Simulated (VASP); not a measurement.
# Sc with AM05: from relaxation to properties

Aim: relax Sc with AM05, compute its properties on that cell and hold them against experiment. The steps: full relaxation (AM05), second relaxation, single point with fields (AM05), band structure (AM05), total and projected DOS (AM05), volume scan with AM05, fit for AM05 and electric field gradients (AM05). The start is a cell from a database of measured crystal structures.

Program: VASP 6.6.1. Level of theory: AM05; plane waves and PAW (Sc_sv). Results are calculated unless marked as measured.

**What experiment says.**

For Sc, hcp (literature value), “Electronic structure investigation of the cubic inverse perovskite Sc3AlN” (2011, arxiv:1112.2697) quotes earlier work: lattice constant a (hexagonal a) 3.31 Å [Literature experimental value used as calculation input; sample form not stated].

## Step 1: Starting point

Before any relaxation, the start is as follows. It takes space group P6_3/mmc (No. 194, hexagonal). The conventional cell has a = 3.309 Å, b = 3.309 Å, c = 5.273 Å, α = 90.00°, β = 90.00°, γ = 120.00°. Sc has 12 Sc at 3.26 to 3.31 Å nearest.

Coordinates:

```cif
data_structure
_symmetry_space_group_name_H-M 'P 1'
_symmetry_Int_Tables_number 1
_cell_length_a 3.3090
_cell_length_b 3.3090
_cell_length_c 5.2733
_cell_angle_alpha 90.000
_cell_angle_beta 90.000
_cell_angle_gamma 120.000
_cell_volume 50.00
loop_
_atom_site_label
_atom_site_type_symbol
_atom_site_fract_x
_atom_site_fract_y
_atom_site_fract_z
_atom_site_occupancy
Sc1 Sc 0.33333 0.66667 0.25000 1
Sc2 Sc 0.66667 0.33333 0.75000 1
```

## Step 2: Full relaxation (AM05)

Properties are meant for the cell that this level of theory prefers, so cell and atoms are relaxed first (ISIF = 3) until forces and stress are small; EDIFFG sets the threshold. AM05 is built from the electron gas and the surface model, and does well on lattice constants.

INCAR reads:

```
SYSTEM = Sc
PREC = Accurate
ENCUT = 400
EDIFF = 1E-06
NELM = 100
ISMEAR = 1
SIGMA = 0.2
LREAL = .FALSE.
ALGO = Normal
GGA = AM
NBANDS = 17
LASPH = .TRUE.
LORBIT = 11
LWAVE = .FALSE.
LCHARG = .FALSE.
KPAR = 2
IBRION = 2
NSW = 60
ISIF = 3
EDIFFG = -0.01
```

POSCAR reads:

```
Sc
1.0
    3.3090000000      0.0000000000      0.0000000000
   -1.6545000000      2.8656780611      0.0000000000
    0.0000000000      0.0000000000      5.2733000000
Sc
2
Direct
    0.3333333333      0.6666666667      0.2500000000
    0.6666666667      0.3333333333      0.7500000000
```

KPOINTS reads:

```
Automatic mesh
0
Gamma
8 8 4
0 0 0
```

Potentials, in the order of the species: Sc_sv (PBE family, release 64).

Started as:

```sh
> mpirun -np 2 vasp_std
```

Log:

```text
[banner, memory and clock lines left out]
running    2 mpi-ranks, on    1 nodes
 distrk:  each k-point on    1 cores,    2 groups
 distr:  one band on    1 cores,    1 groups

 POSCAR found type information on POSCAR Sc
 POSCAR found :  1 types and       2 ions
|                                                                             |
|               ----> ADVICE to this user running VASP <----                  |
|                                                                             |
|     You enforced a specific xc type in the INCAR file but a different       |
|     [... a line on the potential file left out ...]
|     I HOPE YOU KNOW WHAT YOU ARE DOING!                                     |
|                                                                             |

 LDA part: xc-table for (Slater+PW92), standard interpolation
 POSCAR, INCAR and KPOINTS ok, starting setup
 FFT: planning ... GRIDC
 FFT: planning ... GRID_SOFT
 FFT: planning ... GRID
 WAVECAR not read
 entering main loop
       N       E                     dE             d eps       ncg     rms          rms(c)
DAV:   1     0.317841978185E+03    0.31784E+03   -0.10042E+04  1028   0.113E+03
DAV:   2     0.176359418702E+01   -0.31608E+03   -0.31172E+03  1260   0.564E+02
DAV:   3    -0.141019525916E+02   -0.15866E+02   -0.15417E+02  1665   0.146E+02
DAV:   4    -0.143511489456E+02   -0.24920E+00   -0.24709E+00  1500   0.166E+01
DAV:   5    -0.143559087616E+02   -0.47598E-02   -0.47586E-02  1732   0.217E+00    0.774E+00
DAV:   6    -0.129634799023E+02    0.13924E+01   -0.32274E+00  1316   0.205E+01    0.225E+00
DAV:   7    -0.127892081029E+02    0.17427E+00   -0.78611E-01  1353   0.915E+00    0.888E-01
DAV:   8    -0.127779708151E+02    0.11237E-01   -0.35137E-02  1458   0.246E+00    0.267E-01
DAV:   9    -0.127760314739E+02    0.19393E-02   -0.10662E-02  1401   0.111E+00    0.195E-02
DAV:  10    -0.127760551922E+02   -0.23718E-04   -0.13671E-04  1698   0.164E-01    0.101E-02
DAV:  11    -0.127760543030E+02    0.88919E-06   -0.56876E-06  1339   0.246E-02
   1 F= -.12776054E+02 E0= -.12777078E+02  d E =-.127761E+02
 curvature:   0.00 expect dE= 0.000E+00 dE for cont linesearch  0.000E+00
 trial: gam= 0.00000 g(F)=  0.106E-47 g(S)=  0.518E-01 ort = 0.000E+00 (trialstep = 0.100E+01)
 search vector abs. value=  0.518E-01
 bond charge predicted
       N       E                     dE             d eps       ncg     rms          rms(c)
DAV:   1    -0.135142619436E+02   -0.73821E+00   -0.22035E+01  1260   0.707E+01    0.586E+00
DAV:   2    -0.128746824012E+02    0.63958E+00   -0.17034E+00  1298   0.165E+01    0.188E+00
DAV:   3    -0.128022779955E+02    0.72404E-01   -0.33713E-01  1478   0.687E+00    0.807E-01
DAV:   4    -0.128000304150E+02    0.22476E-02   -0.14922E-02  1658   0.149E+00    0.170E-01
DAV:   5    -0.127995835834E+02    0.44683E-03   -0.30404E-03  1424   0.670E-01    0.289E-02
DAV:   6    -0.127995785545E+02    0.50288E-05   -0.13579E-04  1769   0.169E-01    0.602E-03
DAV:   7    -0.127995790447E+02   -0.49021E-06   -0.35295E-06  1260   0.242E-02
   2 F= -.12799579E+02 E0= -.12800683E+02  d E =-.235247E-01
[...]
3 F= -.12799891E+02 E0= -.12801027E+02  d E =-.238362E-01
[...]
4 F= -.12801369E+02 E0= -.12802409E+02  d E =-.147836E-02
 trial-energy change:   -0.001478  1 .order   -0.001483   -0.002101   -0.000866
 step:   1.6971(harm=  1.6676)  dis= 0.00000  next Energy=   -12.801683 (dE=-0.179E-02)
 bond charge predicted
       N       E                     dE             d eps       ncg     rms          rms(c)
DAV:   1    -0.128040239750E+02   -0.26558E-02   -0.26440E-01  1122   0.102E+01    0.379E-01
DAV:   2    -0.128028020914E+02    0.12219E-02   -0.19502E-02  1514   0.205E+00    0.222E-01
DAV:   3    -0.128017132244E+02    0.10889E-02   -0.34506E-03  1866   0.765E-01    0.430E-02
DAV:   4    -0.128016903700E+02    0.22854E-04   -0.25065E-04  1496   0.207E-01    0.223E-02
DAV:   5    -0.128016860409E+02    0.43291E-05   -0.11514E-05  1370   0.520E-02    0.720E-03
DAV:   6    -0.128016867150E+02   -0.67413E-06   -0.12936E-06   725   0.175E-02
   5 F= -.12801687E+02 E0= -.12802708E+02  d E =-.179620E-02
 curvature:  -0.87 expect dE=-0.176E-05 dE for cont linesearch -0.140E-07
 trial: gam= 0.00496 g(F)=  0.160E-47 g(S)=  0.203E-05 ort = 0.601E-05 (trialstep = 0.112E+01)
 search vector abs. value=  0.214E-05
 reached required accuracy - stopping structural energy minimisation
```

Elapsed: 16 s, on 2 MPI ranks of Intel Xeon 6975P-C (Granite Rapids), shared host; peak memory 0.3 GiB.

Lines that name or quote the potential files are left out of all logs, and their timing lines are given in words.

OUTCAR, selected parts (step 2):

```text
ion  position               nearest neighbor table
   1  0.333  0.667  0.250-   2 3.26   2 3.26   2 3.26   2 3.26   2 3.26   2 3.26
   2  0.667  0.333  0.750-   1 3.26   1 3.26   1 3.26   1 3.26   1 3.26   1 3.26

  LATTYP: Found a hexagonal cell.
 ALAT       =     3.3090000000
 C/A-ratio  =     1.5936234512

 Subroutine GETGRP returns: Found 24 space group operations
 (whereof 12 operations were pure point group operations)

The static configuration has the point symmetry D_3d.
 The point group associated with its full space group is D_6h.

 Found     30 irreducible k-points:

   k-points           NKPTS =     30   k-points in BZ     NKDIM =     30   number of bands    NBANDS=     17

   dimension x,y,z NGX =    24 NGY =   24 NGZ =   36
   dimension x,y,z NGXF=    48 NGYF=   48 NGZF=   72

   ENCUT  =  400.0 eV  29.40 Ry    5.42 a.u.   5.40  5.40  8.60*2*pi/ulx,y,z

   NELECT =      22.0000    total number of electrons

 k-points in reciprocal lattice and weights: Automatic mesh
   0.00000000  0.00000000  0.00000000       0.004
   0.12500000  0.00000000  0.00000000       0.023
   0.25000000  0.00000000  0.00000000       0.023
   0.37500000 -0.00000000  0.00000000       0.023
   0.50000000  0.00000000  0.00000000       0.012
   0.12500000  0.12500000  0.00000000       0.023
   0.25000000  0.12500000  0.00000000       0.047
   0.37500000  0.12500000  0.00000000       0.047
   0.25000000  0.25000000  0.00000000       0.023
[...]
0.25000000  0.25000000  0.50000000       0.023
   0.37500000  0.25000000  0.50000000       0.023

 average (electrostatic) potential at core
       1 -46.6986       2 -46.6986

 E-fermi :   3.8055

 k-point     1 :       0.0000    0.0000    0.0000
  band No.  band energies     occupation
    ...
      6     -23.7922      2.00000
      7     -23.7922      2.00000
      8     -23.7489      2.00000
      9      -1.3868      2.00000
     10       2.1306      2.00000
     11       4.5421     -0.00000
     12       5.4262     -0.00000
     13       5.4262     -0.00000
     14       5.7461     -0.00000
     15       5.9086     -0.00000
    ...

 k-point     2 :       0.1250    0.0000    0.0000
  band No.  band energies     occupation
    ...
      6     -23.8364      2.00000
      7     -23.7974      2.00000
      8     -23.7602      2.00000
      9      -1.0413      2.00000
     10       2.4078      2.00000
     11       4.2301     -0.01054
     12       4.9345     -0.00000
     13       5.6805     -0.00000
     14       5.6958     -0.00000
     15       5.9353     -0.00000
    ...

 k-point     3 :       0.2500    0.0000    0.0000
  band No.  band energies     occupation
    ...
      7     -23.8116      2.00000
      8     -23.7936      2.00000
      9      -0.0856      2.00000
     10       2.9846      2.00000
     11       3.6679      1.91143
     12       4.2206     -0.01244
     13       5.3674     -0.00000
     14       5.5722     -0.00000
     15       5.5780     -0.00000
     16       6.3818     -0.00000
    ...

  Total       -0.0042202     -0.0042202     -0.0069542      0.0000000     -0.0000000     -0.0000000
  in kB       -0.1420050     -0.1420050     -0.2339987      0.0000000     -0.0000000     -0.0000000
  external PRESSURE =      -0.1726696 kB  Pullay stress =       0.0000000 kB

  energy-cutoff  :      400.00
  volume of cell :       47.61
      direct lattice vectors                 reciprocal lattice vectors
     3.287132458 -0.000000000  0.000000000     0.304216521  0.175639490 -0.000000000
    -1.643566229  2.846740214 -0.000000000     0.000000000  0.351278980 -0.000000000
    -0.000000000  0.000000000  5.088345568    -0.000000000  0.000000000  0.196527533

 POSITION                                       TOTAL-FORCE (eV/Angst)
 -----------------------------------------------------------------------------------
     -0.00000      1.89783      1.27209        -0.000000      0.000000      0.000000
      1.64357      0.94891      3.81626         0.000000     -0.000000      0.000000
 -----------------------------------------------------------------------------------
    total drift:                               -0.000000      0.000000     -0.000000

  FREE ENERGIE OF THE ION-ELECTRON SYSTEM (eV)
  ---------------------------------------------------
  free  energy   TOTEN  =       -12.8016867150 eV

  energy  without entropy=      -12.8047506044  energy(sigma->0) =      -12.80270801

 reached required accuracy - stopping structural energy minimisation

 total charge
# of ion       s       p       d       tot
------------------------------------------
    1        2.279   6.109   1.025   9.413
    2        2.279   6.109   1.025   9.413
--------------------------------------------------
tot          4.559  12.218   2.049  18.825

[... 3 further parts left out ...]
```

The k-mesh is coarse for a metal. The PAW data sets were made with PBE, which is usual practice but a small mismatch for other functionals. The run keeps the 24 symmetry operations of its start, so it cannot find a distortion of lower symmetry.

Relaxation path:

```
step  energy less that of the first step (eV)  largest force (eV/Å)  pressure (GPa)  volume (Å³)
   1                                   0.0000                0.0000           -2.54        50.00
   2                                  -0.0235                0.0000            0.54        47.19
   3                                  -0.0238                0.0000            0.21        47.46
   4                                  -0.0253                0.0000            0.08        47.55
   5                                  -0.0256                0.0000           -0.02        47.61
```

```
conventional cell, symmetrised  before  after  change
                         a (Å)   3.309  3.287  -0.7 %
                         b (Å)   3.309  3.287  -0.7 %
                         c (Å)   5.273  5.088  -3.5 %
              volume (Å³/atom)   25.00  23.81  -4.8 %
```

The relaxed structure:

```cif
data_structure
_symmetry_space_group_name_H-M 'P 1'
_symmetry_Int_Tables_number 1
_cell_length_a 3.2871
_cell_length_b 3.2871
_cell_length_c 5.0883
_cell_angle_alpha 90.000
_cell_angle_beta 90.000
_cell_angle_gamma 120.000
_cell_volume 47.61
loop_
_atom_site_label
_atom_site_type_symbol
_atom_site_fract_x
_atom_site_fract_y
_atom_site_fract_z
_atom_site_occupancy
Sc1 Sc 0.33333 0.66667 0.25000 1
Sc2 Sc 0.66667 0.33333 0.75000 1
```

This step gave:

* electrons: 22
* bands: 17
* irreducible k-points: 30
* symmetry operations: 24
* free energy (TOTEN): -12.80 eV
* energy at zero smearing: -12.80 eV
* Fermi energy: 3.805 eV
* pressure: -0.01727 GPa
* metallic: yes
* SCF cycles over all ionic steps: 36

It ends with forces that vanish by symmetry and a pressure of -0.02 GPa. The volume lies -4.8 % from that of the database's start, which holds the thermal and zero-point expansion of its experiment.

[end of part 1 of 4]

[Lines on the potential files, build, host, timing and source positions are cut from VASP's logs without a mark.]

[Logs are printed without paths, hosts, clocks, repeated set-up lines and the standing remarks that a program may print on its own settings, such as how far it seeks lower states.]

[Hosts, paths, dates, database ids (printed as entryN), source tags and the programs' standing remarks are cut or masked in the printed files.]

[A measured line is paired with the nearest computed mode of its activity, which favours agreement.]

[In band tables of VASP the shares of atoms and orbitals are scaled to a sum of 1 inside the atoms' spheres.]
